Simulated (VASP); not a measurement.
## A VASP study of MnSi (optB86b-vdW + U): structure first, properties next

How well does optB86b-vdW + U reproduce what experiment finds for MnSi? The cell is relaxed first, and properties follow on it. The steps: full relaxation (optB86b-vdW + U), second relaxation, single point with fields (optB86b-vdW + U), bands along the symmetry lines (optB86b-vdW + U), density of states (optB86b-vdW + U), vibrations at Γ (optB86b-vdW + U), volume scan with optB86b-vdW + U, fit for optB86b-vdW + U and independent-particle dielectric function (optB86b-vdW + U). The start is a cell from a database of measured crystal structures.

Main program and level: VASP 6.6.1; optB86b-vdW, DFT+U (Mn d 4 eV), spin-polarised from a ferromagnetic start; plane waves and PAW (Mn_pv, Si).

Experimental background.

For MnSi (pure MnSi, comparison value), “Physical properties of (Mn 0.85 Fe 0.15) Si along the critical trajectory” (2019, arxiv:1905.09534) quotes earlier work: lattice constant a (cubic lattice parameter of pure MnSi) 4.5598 Å [Comparison value for pure MnSi quoted without source or measurement temperature].

For MnSi, cubic B20 (cleaved single crystal, RRR about 100, 17 K), “A Raman study of the temperature and magnetic field dependence of electronic and lattice properties in MnSi” (2014, arxiv:1401.2003) gives, by Raman scattering, 532.3 nm: Raman mode (E (lower)) 196.9 ± 0.2 cm⁻¹ [measured in the helimagnetic phase below TC]; Raman mode (E (upper)) 323.4 ± 0.2 cm⁻¹ [measured in the helimagnetic phase below TC].

For MnSi, cubic B20 (bulk crystal, 0 K), “Understanding the muSR spectra of MnSi without magnetic polarons” (2014, arxiv:1405.0140) quotes earlier work: moment of Mn (static ordered moment per Mn, T to 0 K) about 0.4 μB [Rounded literature value for the low-temperature limit].

Report form: the programs' logs are mostly left out.

The database entry behind the starting cell differs from later determinations by our own check (0.1 to 0.3 % short, probably kX units), so it need not match the best structure at ambient conditions.

### 1. The starting structure

Before any relaxation, the start is as follows. It takes space group P2_13 (No. 198, cubic). The conventional cell has a = 4.548 Å, b = 4.548 Å, c = 4.548 Å, α = 90.00°, β = 90.00°, γ = 90.00°. Mn has 7 Si at 2.30 to 2.53 Å nearest. Si has 7 Mn at 2.30 to 2.53 Å nearest. Farther neighbours are not listed.

As a file:

```cif
data_structure
_symmetry_space_group_name_H-M 'P 1'
_symmetry_Int_Tables_number 1
_cell_length_a 4.5480
_cell_length_b 4.5480
_cell_length_c 4.5480
_cell_angle_alpha 90.000
_cell_angle_beta 90.000
_cell_angle_gamma 90.000
_cell_volume 94.07
loop_
_atom_site_label
_atom_site_type_symbol
_atom_site_fract_x
_atom_site_fract_y
_atom_site_fract_z
_atom_site_occupancy
Mn1 Mn 0.13800 0.13800 0.13800 1
Mn2 Mn 0.36200 0.86200 0.63800 1
Mn3 Mn 0.63800 0.36200 0.86200 1
Mn4 Mn 0.86200 0.63800 0.36200 1
Si5 Si 0.84600 0.84600 0.84600 1
Si6 Si 0.65400 0.15400 0.34600 1
Si7 Si 0.34600 0.65400 0.15400 1
Si8 Si 0.15400 0.34600 0.65400 1
```

### 2. Full relaxation (optB86b-vdW + U)

The start need not lie at this functional's minimum. ISIF = 3 frees volume, shape and positions, and EDIFFG sets the threshold on forces and stress at which the search stops. optB86b-vdW pairs nonlocal correlation with a less repulsive exchange of B86b form. LUSE_VDW switches on a nonlocal correlation term for dispersion. A Hubbard U penalises fractional filling of the localised shell, which semilocal functionals favour.

INCAR

```
SYSTEM = MnSi
PREC = Accurate
ENCUT = 400
EDIFF = 1E-06
NELM = 100
ISMEAR = 0
SIGMA = 0.05
LREAL = .FALSE.
ALGO = Normal
GGA = MK
AGGAC = 0
LUSE_VDW = .TRUE.
PARAM1 = 0.1234
PARAM2 = 1
LASPH = .TRUE.
NBANDS = 56
ISPIN = 2
MAGMOM = 4 4 4 4 0 0 0 0
LDAU = .TRUE.
LDAUTYPE = 2
LDAUL = 2 -1
LDAUU = 4 0
LDAUJ = 0 0
LDAUPRINT = 1
LMAXMIX = 4
LORBIT = 11
LWAVE = .FALSE.
LCHARG = .FALSE.
KPAR = 4
IBRION = 2
NSW = 60
ISIF = 3
EDIFFG = -0.01
```

POSCAR

```
MnSi
1.0
    4.5480000000      0.0000000000      0.0000000000
    0.0000000000      4.5480000000      0.0000000000
    0.0000000000      0.0000000000      4.5480000000
Mn Si
4 4
Direct
    0.1380000000      0.1380000000      0.1380000000
    0.3620000000      0.8620000000      0.6380000000
    0.6380000000      0.3620000000      0.8620000000
    0.8620000000      0.6380000000      0.3620000000
    0.8460000000      0.8460000000      0.8460000000
    0.6540000000      0.1540000000      0.3460000000
    0.3460000000      0.6540000000      0.1540000000
    0.1540000000      0.3460000000      0.6540000000
```

KPOINTS

```
Automatic mesh
0
Gamma
5 5 5
0 0 0
```

The projector-augmented-wave data sets are Mn_pv and Si (PBE family, release 64).

Started as:

```sh
mpirun -np 4 vasp_std
```

Wall time 7.9 min (4 MPI ranks of Intel Xeon 6975P-C (Granite Rapids), shared host); peak memory 1.6 GiB; 31 min of CPU time.

The magnetic state follows from one typed start and may not be the lowest. The k-mesh is coarse for a metal. A U on the itinerant d states of such a compound is hard to justify; it moves the bands at the Fermi level and favours large moments. The PAW data sets were made with PBE, which is usual practice but a small mismatch for other functionals. After so large a change of volume the plane waves of the start cell no longer fit, so the final stress carries a basis-set error. The run keeps the 12 symmetry operations of its start, so it cannot find a distortion of lower symmetry.

Step by step:

```
step  energy less that of the first step (eV)  largest force (eV/Å)  pressure (GPa)  volume (Å³)
   1                                   0.0000                0.5531           17.11        94.07
   2                                  -0.9522                0.2100            4.38       112.22
   3                                  -1.0227                0.1069           -0.54       121.00
   4                                  -1.0240                0.1159           -0.21       120.13
   5                                  -1.0241                0.1166           -0.13       119.57
   6                                  -1.0246                0.1106           -0.36       119.02
   7                                  -1.0183                0.1462            1.40       115.59
   8                                  -1.0259                0.1039           -0.53       118.48
   9                                  -1.0270                0.1184            0.23       117.03
  10                                  -1.0275                0.1082           -0.20       117.65
  11                                  -1.0302                0.0734           -0.14       117.53
  12                                  -1.0319                0.0313           -0.05       117.37
  13                                  -1.0308                0.0505            0.17       117.07
  14                                  -1.0322                0.0111            0.04       117.28
  15                                  -1.0322                0.0102            0.04       117.28
  16                                  -1.0322                0.0032           -0.04       117.37
```

```
conventional cell, symmetrised  before  after   change
                         a (Å)   4.548  4.896   +7.7 %
                         b (Å)   4.548  4.896   +7.7 %
                         c (Å)   4.548  4.896   +7.7 %
              volume (Å³/atom)   11.76  14.67  +24.8 %
```

The atoms that moved most (Å, as changes of fractional coordinates times the final cell):

```
atom      dx      dy      dz  length
 Mn1   0.031   0.031   0.031   0.054
 Mn2  -0.031  -0.031   0.031   0.054
 Mn3   0.031  -0.031  -0.031   0.054
 Mn4  -0.031   0.031  -0.031   0.054
 Si5  -0.009  -0.009  -0.009   0.016
 Si7  -0.009   0.009   0.009   0.016
 Si8   0.009  -0.009   0.009   0.016
 Si6   0.009   0.009  -0.009   0.016
```

The relaxed structure:

```
Mn Si
1.0
     4.89612    0.00000    0.00000
     0.00000    4.89612    0.00000
     0.00000    0.00000    4.89612
Mn Si
4 4
Direct
  0.14436 0.14436 0.14436
  0.35564 0.85564 0.64436
  0.64436 0.35564 0.85564
  0.85564 0.64436 0.35564
  0.84416 0.84416 0.84416
  0.65584 0.15584 0.34416
  0.34416 0.65584 0.15584
  0.15584 0.34416 0.65584
```

This step gave:

```yaml
electrons: 68
bands: 56
irreducible_k_points: 11
symmetry_operations: 12
free_energy_toten: -29.77 eV
energy_at_zero_smearing: -29.76 eV
fermi_energy: 8.909 eV
pressure: -0.04068 GPa
moment_of_the_cell_from_the_last_line_of_the_log: 13.57 μB
metallic: yes
scf_cycles_over_all_ionic_steps: 154
```

Spin moment in the PAW sphere by atom:

```
atom  spin moment in the PAW sphere (μB)
 Mn1                                3.76
 Mn2                                3.76
 Mn3                                3.76
 Mn4                                3.76
 Si5                               -0.18
 Si6                               -0.18
 Si7                               -0.18
 Si8                               -0.18
```

It ends with a largest force of 0.003 eV/Å and a pressure of -0.04 GPa. The volume lies +24.8 % from that of the database's start. That is far more than a functional's usual error.

### 3. Second relaxation

The basis stayed that of the start cell while the cell moved. A rerun from the cell reached resets it; the error of the finite cutoff stays.

INCAR is that of step 2.

POSCAR

```
MnSi
1.0
    4.8961179131      0.0000000000      0.0000000000
    0.0000000000      4.8961179131      0.0000000000
    0.0000000000      0.0000000000      4.8961179131
Mn Si
4 4
Direct
    0.1443578446      0.1443578446      0.1443578446
    0.3556421554      0.8556421554      0.6443578446
    0.6443578446      0.3556421554      0.8556421554
    0.8556421554      0.6443578446      0.3556421554
    0.8441625331      0.8441625331      0.8441625331
    0.6558374669      0.1558374669      0.3441625331
    0.3441625331      0.6558374669      0.1558374669
    0.1558374669      0.3441625331      0.6558374669
```

KPOINTS is that of step 2.

Started as:

```sh
mpirun -np 4 vasp_std
```

Elapsed: 82 s, on 4 MPI ranks; peak memory 1.8 GiB.

Relaxation path:

```
step  energy less that of the first step (eV)  largest force (eV/Å)  pressure (GPa)  volume (Å³)
   1                                   0.0000                0.0027           -0.32       117.37
   2                                  -0.0005                0.0046            0.04       116.87
```

```
conventional cell, symmetrised  before  after  change
                         a (Å)   4.896  4.889  -0.1 %
                         b (Å)   4.896  4.889  -0.1 %
                         c (Å)   4.896  4.889  -0.1 %
              volume (Å³/atom)   14.67  14.61  -0.4 %
```

Final coordinates:

```
Mn Si
1.0
     4.88912    0.00000    0.00000
     0.00000    4.88912    0.00000
     0.00000    0.00000    4.88912
Mn Si
4 4
Cartesian
  0.7058 0.7058 0.7058
  1.7387 4.1833 3.1504
  3.1504 1.7387 4.1833
  4.1833 3.1504 1.7387
  4.1273 4.1273 4.1273
  3.2064 0.7618 1.6827
  1.6827 3.2064 0.7618
  0.7618 1.6827 3.2064
```

Numbers from this step:

```yaml
free_energy_toten: -29.86 eV
energy_at_zero_smearing: -29.86 eV
fermi_energy: 8.947 eV
pressure: 0.04125 GPa
moment_of_the_cell_from_the_last_line_of_the_log: 13.56 μB
scf_cycles_over_all_ionic_steps: 27
```

It ends with a largest force of 0.005 eV/Å and a pressure of 0.04 GPa.

### 4. Single point with fields (optB86b-vdW + U)

The relaxed cell gets a fresh self-consistent run, on a basis set for its own volume, to fix the density and to check the remaining stress.

Changes to INCAR since step 3:

```diff
@@ -27,7 +27,5 @@
 LWAVE = .FALSE.
-LCHARG = .FALSE.
-KPAR = 4
-IBRION = 2
-NSW = 60
-ISIF = 3
-EDIFFG = -0.01
+LCHARG = .TRUE.
+ISIF = 2
+LELF = .TRUE.
+LVHAR = .TRUE.
```

POSCAR

```
MnSi
1.0
    4.8891175910      0.0000000000      0.0000000000
    0.0000000000      4.8891175910      0.0000000000
    0.0000000000      0.0000000000      4.8891175910
Mn Si
4 4
Direct
    0.1443646528      0.1443646528      0.1443646528
    0.3556353472      0.8556353472      0.6443646528
    0.6443646528      0.3556353472      0.8556353472
    0.8556353472      0.6443646528      0.3556353472
    0.8441778057      0.8441778057      0.8441778057
    0.6558221943      0.1558221943      0.3441778057
    0.3441778057      0.6558221943      0.1558221943
    0.1558221943      0.3441778057      0.6558221943
```

KPOINTS is that of step 3.

Started as:

```sh
mpirun -np 4 vasp_std
```

It took 24 s on 4 MPI ranks; peak memory 0.93 GiB.

With spin, VASP writes an ELF for each channel.

Numbers from this step:

* SCF cycles: 18
* pressure: 0.04023 GPa

Valence electrons inside each PAW sphere by angular momentum. Sphere charges, by row:

```
atom  s (e)  p (e)  d (e)  tot (e)
 Mn1  0.291  6.276  5.035     11.6
 Mn2  0.291  6.276  5.035     11.6
 Mn3  0.291  6.276  5.035     11.6
 Mn4  0.291  6.276  5.035     11.6
 Si5  0.797  0.816      0    1.613
 Si6  0.797  0.816      0    1.613
 Si7  0.797  0.816      0    1.613
 Si8  0.797  0.816      0    1.613
```

Spin density in the ac plane at fractional y = 0.144, with atoms of Mn and Si within 0.2 Å of it.

Ten even steps from '0' (0.0 e/Å³) to '9' (5.1 e/Å³), each cell a mean:
```
00000000000000
00000000000000
00000000000000
00000000000000
00000000000000
00000000000000
00000000000000
00000000000000
00000000000000
00000000000000
13520000000000
27950000000000
15730000000000
01210000000000
```
Columns run along a (4.9 Å), rows up along c (4.9 Å). Atoms in or near the plane, at fractional coordinates: Mn at (0.14, 0.14), Si at (0.66, 0.34).

Electrostatic potential energy in the ac plane at fractional y = 0.144, with atoms of Mn and Si within 0.2 Å of it. With pseudopotentials it is smooth inside the atoms' cores, unlike the true potential.

Ten even steps from '0' (-67 eV) to '9' (1 eV), each cell a mean:
```
98899999999999
99999999989999
99999999999999
99999999999999
98889999999999
99899999999999
99999999878999
99999997313799
99999985000599
86679985000589
53347997424898
42236999878998
53236999999998
75468999999999
```
Columns run along a (4.9 Å; values clipped at the 3rd and 97th percentile), rows up along c (4.9 Å). Atoms in or near the plane, at fractional coordinates: Mn at (0.14, 0.14), Si at (0.66, 0.34).

ELF of up spins in the ac plane at fractional y = 0.144, with atoms of Mn and Si within 0.2 Å of it. It is the smooth field of the valence electrons, not physical close to the nuclei.

Ten even steps from '_' (0.02) to '@' (0.71), each cell a mean:
```
::::::::::::::::::::::------
==--------::::::::::::--====
++**##**++--::::::::::--==++
**%%%%%%**==::::::::----====
**%%@@%%**==----------------
++##@@%%**====++####**==----
==**####++==**%%@@@@%%**==--
--==++====++##@@%%**##%%**==
::::::::--++%%@@++::++%%%%==
::------::==%%@@++::**@@%%--
--::::------##@@%%##@@@@**--
--____::--::++%%@@@@@@##==::
--..__::--::--++******==--::
--------::::::::----------::
```
Columns run along a (4.9 Å), rows up along c (4.9 Å). Atoms in or near the plane, at fractional coordinates: Mn at (0.14, 0.14), Si at (0.66, 0.34).

In this run the pressure is 0.04 GPa, small enough to go on.

### 5. Bands along the symmetry lines (optB86b-vdW + U)

Levels along the symmetry lines show where the bands peak and cross; KPOINTS_OPT computes them in the converged potential.

Changes to INCAR since step 4:

```diff
@@ -15,5 +15,5 @@
 LASPH = .TRUE.
-NBANDS = 56
+NBANDS = 67
 ISPIN = 2
-MAGMOM = 4 4 4 4 0 0 0 0
+MAGMOM = 3.754 3.754 3.754 3.754 -0.182 -0.182 -0.182 -0.182
 LDAU = .TRUE.
@@ -27,5 +27,3 @@
 LWAVE = .FALSE.
-LCHARG = .TRUE.
-ISIF = 2
-LELF = .TRUE.
-LVHAR = .TRUE.
+LCHARG = .FALSE.
+KPAR = 4
```

POSCAR is that of step 4.

KPOINTS is that of step 4.

KPOINTS_OPT

```
Line mode
12
Line-mode
Reciprocal
  0.00000000   0.00000000   0.00000000 GAMMA
  0.00000000   0.50000000   0.00000000 X

  0.00000000   0.50000000   0.00000000 X
  0.50000000   0.50000000   0.00000000 M

  0.50000000   0.50000000   0.00000000 M
  0.00000000   0.00000000   0.00000000 GAMMA

  0.00000000   0.00000000   0.00000000 GAMMA
  0.50000000   0.50000000   0.50000000 R

  0.50000000   0.50000000   0.50000000 R
  0.00000000   0.50000000   0.00000000 X

  0.50000000   0.50000000   0.00000000 M
  0.50000000   0.50000000   0.50000000 R
```

Started as:

```sh
mpirun -np 4 vasp_std
```

Run time: 91 s. Hardware: 4 MPI ranks; peak memory 1.8 GiB; 6 min of CPU time.

Numbers from this step:

```
SCF cycles : 19
bands      : 67
pressure   : 0.04996 GPa
```

Spin up. Electronic bands along the path, in eV, zero at the Fermi level; # counts the bands kept:

```
          point    #26    #27    #28    #29    #30   #31   #32   #33
              Γ  -2.55  -2.55   0.29   0.29   0.29  1.12  1.12  1.72
0.45 of the way  -2.56  -1.01  -0.82  -0.49  -0.09  0.23  1.63  2.11
              X  -2.68  -1.18  -1.18  -0.97  -0.97  2.03  2.03  2.53
0.55 of the way  -2.50  -1.26  -1.26   0.20   0.20  0.70  0.70  1.80
              M  -1.76  -1.71  -1.71  -0.44  -0.44  0.44  0.44  3.51
0.45 of the way  -2.52  -1.23  -0.74  -0.35   0.30  0.45  1.14  1.71
              Γ  -2.55  -2.55   0.29   0.29   0.29  1.12  1.12  1.72
0.45 of the way  -2.35  -1.96  -0.84  -0.40   0.71  0.77  1.54  1.80
              R  -2.91  -2.91  -2.91   3.09   3.09  3.09  3.09  3.83
0.45 of the way  -2.98  -1.75  -1.75   0.52   0.52  2.02  2.02  3.10
              X  -2.68  -1.18  -1.18  -0.97  -0.97  2.03  2.03  2.53
      jump to M  -1.76  -1.71  -1.71  -0.44  -0.44  0.44  0.44  3.51
0.45 of the way  -2.63  -2.33  -2.33   0.86   0.86  2.00  2.00  3.77
              R  -2.91  -2.91  -2.91   3.09   3.09  3.09  3.09  3.83
```

Of the projections kept (Mn, Si), the largest for each band there; the rest of the weight can lie on other orbitals:

```
point      #26      #27      #28      #29      #30      #31      #32      #33
    Γ  Mn 0.90  Mn 0.90  Si 0.55  Si 0.55  Si 0.55  Mn 0.57  Mn 0.57  Mn 0.61
    X  Mn 0.81  Mn 0.80  Mn 0.80  Mn 0.75  Mn 0.75  Si 0.54  Si 0.54  Si 0.52
    M  Mn 0.71  Mn 0.68  Mn 0.68  Mn 0.67  Mn 0.67  Mn 0.69  Mn 0.69  Si 0.59
    Γ  Mn 0.90  Mn 0.90  Si 0.55  Si 0.55  Si 0.55  Mn 0.57  Mn 0.57  Mn 0.61
    R  Mn 0.94  Mn 0.94  Mn 0.94  Si 0.80  Si 0.80  Si 0.80  Si 0.80  Si 0.70
    X  Mn 0.81  Mn 0.80  Mn 0.80  Mn 0.75  Mn 0.75  Si 0.54  Si 0.54  Si 0.52
```

Spin down. Electronic bands along the path, in eV, zero at the Fermi level; # counts the bands kept:

```
          point    #13    #14    #15    #16   #17   #18   #19   #20
              Γ  -0.93  -0.81  -0.81  -0.81  0.03  0.03  0.03  2.15
0.45 of the way  -1.02  -0.49  -0.41  -0.41  0.05  0.13  0.24  1.85
              X  -0.54  -0.54  -0.28  -0.28  0.17  0.17  1.32  1.32
0.55 of the way  -0.98  -0.98   0.05   0.05  0.72  0.72  1.43  1.43
              M  -0.57  -0.57   0.32   0.32  1.09  1.09  1.36  1.36
0.45 of the way  -1.03  -0.68  -0.26  -0.02  0.35  0.49  0.91  1.65
              Γ  -0.93  -0.81  -0.81  -0.81  0.03  0.03  0.03  2.15
0.45 of the way  -0.99  -0.82  -0.57   0.01  0.60  0.60  0.84  1.67
              R  -0.47  -0.47  -0.47  -0.47  1.63  1.63  1.63  1.63
0.45 of the way  -0.75  -0.75  -0.04  -0.04  0.96  0.96  1.49  1.49
              X  -0.54  -0.54  -0.28  -0.28  0.17  0.17  1.32  1.32
      jump to M  -0.57  -0.57   0.32   0.32  1.09  1.09  1.36  1.36
0.45 of the way  -0.50  -0.50   0.12   0.12  1.27  1.27  1.47  1.47
              R  -0.47  -0.47  -0.47  -0.47  1.63  1.63  1.63  1.63
```

Of the projections kept (Mn, Si), the largest for each band there; the rest of the weight can lie on other orbitals:

```
point      #13      #14      #15      #16      #17      #18      #19      #20
    Γ  Mn 0.76  Mn 0.70  Mn 0.70  Mn 0.70  Mn 0.98  Mn 0.98  Mn 0.98  Mn 0.96
    X  Mn 0.77  Mn 0.77  Mn 0.83  Mn 0.83  Mn 0.87  Mn 0.87  Mn 0.96  Mn 0.96
    M  Mn 0.84  Mn 0.84  Mn 0.82  Mn 0.82  Mn 0.92  Mn 0.92  Mn 0.98  Mn 0.98
    Γ  Mn 0.76  Mn 0.70  Mn 0.70  Mn 0.70  Mn 0.98  Mn 0.98  Mn 0.98  Mn 0.96
    R  Mn 0.77  Mn 0.77  Mn 0.77  Mn 0.77  Mn 0.94  Mn 0.94  Mn 0.94  Mn 0.94
    X  Mn 0.77  Mn 0.77  Mn 0.83  Mn 0.83  Mn 0.87  Mn 0.87  Mn 0.96  Mn 0.96
```

There is no gap at this level.

Spin up: of the bands kept, 3 cross the Fermi level on this path. Spin down: of the bands kept, 3 cross the Fermi level on this path.

[end of part 1 of 3]

[Lines on the potential files, build, host, timing and source positions are cut from VASP's logs without a mark.]

[Logs are printed without paths, hosts, clocks, repeated set-up lines and the standing remarks that a program may print on its own settings, such as how far it seeks lower states.]

[Hosts, paths, dates, database ids (printed as entryN), source tags and the programs' standing remarks are cut or masked in the printed files.]

[A measured line is paired with the nearest computed mode of its activity, which favours agreement.]

[In band tables of VASP the shares of atoms and orbitals are scaled to a sum of 1 inside the atoms' spheres.]
